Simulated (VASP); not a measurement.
# Ca3GeN (P4mm) in VASP: notebook, part 2 of 2

VASP 6.6.1.

## Step 4: Single point, PBEsol (all N atoms moved -0.250 Å, as atom 5 along Cartesian [1 0 0])

Input file INCAR:

```
SYSTEM = Ca3GeN
ALGO = Normal ; EDIFF = 1E-7
ENCUT = 520 ; GGA = PS
ISIF = 2 ; ISMEAR = 0
LASPH = .TRUE. ; LCHARG = .FALSE.
LREAL = .FALSE. ; LWAVE = .FALSE.
NBANDS = 32 ; NELM = 100
PREC = Accurate ; SIGMA = 0.15
```

Input file KPOINTS:

```
k-points
0
G
  10 10 10
  0 0 0
```

Input file POSCAR:

```
Ca3GeN
1.0
    4.7573000000      0.0000000000      0.0000000000
    0.0000000000      4.7573000000      0.0000000000
    0.0000000000      0.0000000000      4.7573000000
Ca Ge N
3 1 1
Direct
    0.0000000000      0.5000000000      0.5000000000
    0.5000000000      0.0000000000      0.5000000000
    0.5000000000      0.5000000000      0.0000000000
    0.0000000000      0.0000000000      0.0000000000
    0.4474491834      0.5000000000      0.5000000000
```

Potentials or basis: VASP PAW PBE potentials, release 64 (Ca_sv, Ge_d, N).

Run with:

```console
cat potpaw_PBE.64/Ca_sv/POTCAR potpaw_PBE.64/Ge_d/POTCAR potpaw_PBE.64/N/POTCAR > POTCAR
mpirun -np 1 vasp_std > vasp.out
```

OUTCAR:

```text
SYSTEM = Ca3GeN
   EDIFF = 1E-7
   ENCUT = 520
   GGA = PS
   ISIF = 2
   ISMEAR = 0
   LASPH = .TRUE.
   LREAL = .FALSE.
   NELM = 100
   PREC = Accurate

 ion  position               nearest neighbor table
   1  0.000  0.500  0.500-   5 2.13
   2  0.500  0.000  0.500-   5 2.39   5 2.39
   3  0.500  0.500  0.000-   5 2.39   5 2.39
   4  0.000  0.000  0.000-
   5  0.447  0.500  0.500-   1 2.13   2 2.39   3 2.39   3 2.39   2 2.39

  LATTYP: Found a simple cubic cell.
 ALAT       =     4.7573000000

  Lattice vectors:

 A1 = (   4.7573000000,   0.0000000000,   0.0000000000)
 A2 = (   0.0000000000,   4.7573000000,   0.0000000000)
 A3 = (   0.0000000000,   0.0000000000,   4.7573000000)

Analysis of symmetry for initial positions (statically):
=====================================================================
 Subroutine PRICEL returns:
 Original cell was already a primitive cell.

 Routine SETGRP: Setting up the symmetry group for a
 simple cubic supercell.

 Subroutine GETGRP returns: Found  8 space group operations
[... 171 lines left out ...]

 E-fermi :   3.1363     XC(G=0):  -9.8036

 val. band max:        3.1347210535   @ k =   0.1000   0.4000   0.1000
 cond. band min:       3.1367503487   @ k =   0.1000   0.0000   0.5000
 fundamental gap:      0.0020292952
 Fermi energy:         3.1363147424

 k-point     1 :       0.0000    0.0000    0.0000
  band No.  band energies     occupation
      1     -36.4226      2.00000
      2     -36.3448      2.00000
      3     -36.0950      2.00000
      4     -19.9921      2.00000
      5     -19.9914      2.00000
      6     -19.9914      2.00000
[... 829 lines left out ...]
     31       7.9111      0.00000
     32       7.9164      0.00000

 [... further k-points ...]

------------------------ aborting loop because EDIFF is reached ----------------------------------------

  FORCE on cell =-STRESS in cart. coord.  units (eV):
  Direction    XX          YY          ZZ          XY          YZ          ZX
  --------------------------------------------------------------------------------------
  -------------------------------------------------------------------------------------
  Total        2.0435704     -0.2344454     -0.2344454      0.0000000      0.0000000     -0.0000000
  in kB       30.4101502     -3.4887561     -3.4887561      0.0000000      0.0000000     -0.0000000
  external PRESSURE =       7.8108794 kB  Pullay stress =       0.0000000 kB

 VOLUME and BASIS-vectors are now :
 -----------------------------------------------------------------------------
  energy-cutoff  :      520.00
  volume of cell :      107.67
      direct lattice vectors                 reciprocal lattice vectors
     4.757300000  0.000000000  0.000000000     0.210203267  0.000000000  0.000000000
     0.000000000  4.757300000  0.000000000     0.000000000  0.210203267  0.000000000
     0.000000000  0.000000000  4.757300000     0.000000000  0.000000000  0.210203267

 POSITION                                       TOTAL-FORCE (eV/Angst)
 -----------------------------------------------------------------------------------
      0.00000      2.37865      2.37865        -1.090272      0.000000     -0.000000
      2.37865      0.00000      2.37865        -0.256420      0.000000     -0.000000
      2.37865      2.37865      0.00000        -0.256420     -0.000000     -0.000000
      0.00000      0.00000      0.00000        -0.123130      0.000000     -0.000000
      2.12865      2.37865      2.37865         1.726243      0.000000      0.000000
 -----------------------------------------------------------------------------------
    total drift:                                0.000096      0.000000     -0.000000

  FREE ENERGIE OF THE ION-ELECTRON SYSTEM (eV)
  ---------------------------------------------------
  free  energy   TOTEN  =       -23.7459181260 eV

  energy  without entropy=      -23.7022724886  energy(sigma->0) =      -23.72409531
```

OSZICAR:

```text
N       E                     dE             d eps       ncg     rms          rms(c)
DAV:   1     0.533111483759E+03    0.53311E+03   -0.23774E+04  9328   0.235E+03
DAV:   2     0.449067335782E+02   -0.48820E+03   -0.47098E+03  8168   0.703E+02
DAV:   3    -0.233874921787E+02   -0.68294E+02   -0.67064E+02 12040   0.168E+02
DAV:   4    -0.281217066335E+02   -0.47342E+01   -0.47062E+01 11232   0.478E+01
DAV:   5    -0.283929934830E+02   -0.27129E+00   -0.27112E+00 14096   0.931E+00    0.117E+01
DAV:   6    -0.240806953319E+02    0.43123E+01   -0.27719E+01  9992   0.186E+01    0.598E+00
DAV:   7    -0.238625807203E+02    0.21811E+00   -0.28322E+00 10040   0.669E+00    0.289E+00
DAV:   8    -0.237508033075E+02    0.11178E+00   -0.69834E-01 10128   0.444E+00    0.657E-01
DAV:   9    -0.237481691522E+02    0.26342E-02   -0.66291E-02 12544   0.137E+00    0.450E-01
DAV:  10    -0.237473424817E+02    0.82667E-03   -0.38658E-02 11008   0.971E-01    0.179E-01
DAV:  11    -0.237458140428E+02    0.15284E-02   -0.81199E-03  9968   0.604E-01    0.786E-02
DAV:  12    -0.237459380091E+02   -0.12397E-03   -0.72669E-04 11832   0.165E-01    0.226E-02
DAV:  13    -0.237459177605E+02    0.20249E-04   -0.16350E-04 10856   0.863E-02    0.787E-03
DAV:  14    -0.237459182652E+02   -0.50471E-06   -0.15653E-05 11584   0.272E-02    0.454E-03
DAV:  15    -0.237459180112E+02    0.25406E-06   -0.29602E-06 10664   0.931E-03    0.223E-03
DAV:  16    -0.237459181488E+02   -0.13767E-06   -0.59991E-07  8344   0.425E-03    0.484E-04
DAV:  17    -0.237459181260E+02    0.22834E-07   -0.68651E-08  6448   0.172E-03
   1 F= -.23745918E+02 E0= -.23724095E+02  d E =-.436456E-01
```

stdout:

```text
POSCAR found type information on POSCAR CaGeN
 POSCAR found :  3 types and       5 ions
 scaLAPACK will be used
 -----------------------------------------------------------------------------
|                                                                             |
|                                                                             |
|     You enforced a specific xc type in the INCAR file but a different       |
|     I HOPE YOU KNOW WHAT YOU ARE DOING!                                     |
|                                                                             |
 -----------------------------------------------------------------------------

 LDA part: xc-table for (Slater+PW92), standard interpolation
 POSCAR, INCAR and KPOINTS ok, starting setup
 FFT: planning ... GRIDC
 FFT: planning ... GRID_SOFT
 FFT: planning ... GRID
 WAVECAR not read
 entering main loop
```

Wall time 5.3 min (1 thread of Intel Xeon Platinum 8488C (Sapphire Rapids), shared host); peak memory 0.49 GiB.

Results:

```yaml
Free_energy: -23.7459 eV
Pressure: 0.8 GPa
Largest_force: 1.726 eV/Å
Band_gap_on_the_k_mesh: zero (an odd number of electrons rules out a gap without spin polarisation)
```

Forces on the atoms (eV/Å):
```
Ca  -1.090  0.000  0.000
Ca  -0.256  0.000  0.000
Ca  -0.256  0.000  0.000
Ge  -0.123  0.000  0.000
N    1.726  0.000  0.000
```

Caveat: the cell differs from its parent crystal (all N atoms moved -0.250 Å, as atom 5 along Cartesian [1 0 0]); the PAW data sets were made with another functional, which shifts forces and pressure a little.

## Step 5: Summary

```csv
cell,gap on the mesh (eV),pressure (GPa),largest force (eV/Å)
"as given, atomic positions A",none,3.4,5.87
"as given, atomic positions B",none,1.8,3.33
"as given, atomic positions C",none,0.8,1.73
```

Alike in all rows: task single point; level PBEsol; potentials or basis VASP PAW PBE potentials, release 64 (Ca_sv, Ge_d, N); no spin polarisation; k mesh 10 × 10 × 10; cutoff (eV) 520; smearing gaussian 0.15 eV.

Caveats: the PAW data sets were made with another functional, which shifts forces and pressure a little; the stress differs along the axes, from -1 to 13 GPa (at least some runs); the stress differs along the axes, from -1 to 7 GPa (at least some runs).

Absolute energies hang on the potentials; compare differences alone.
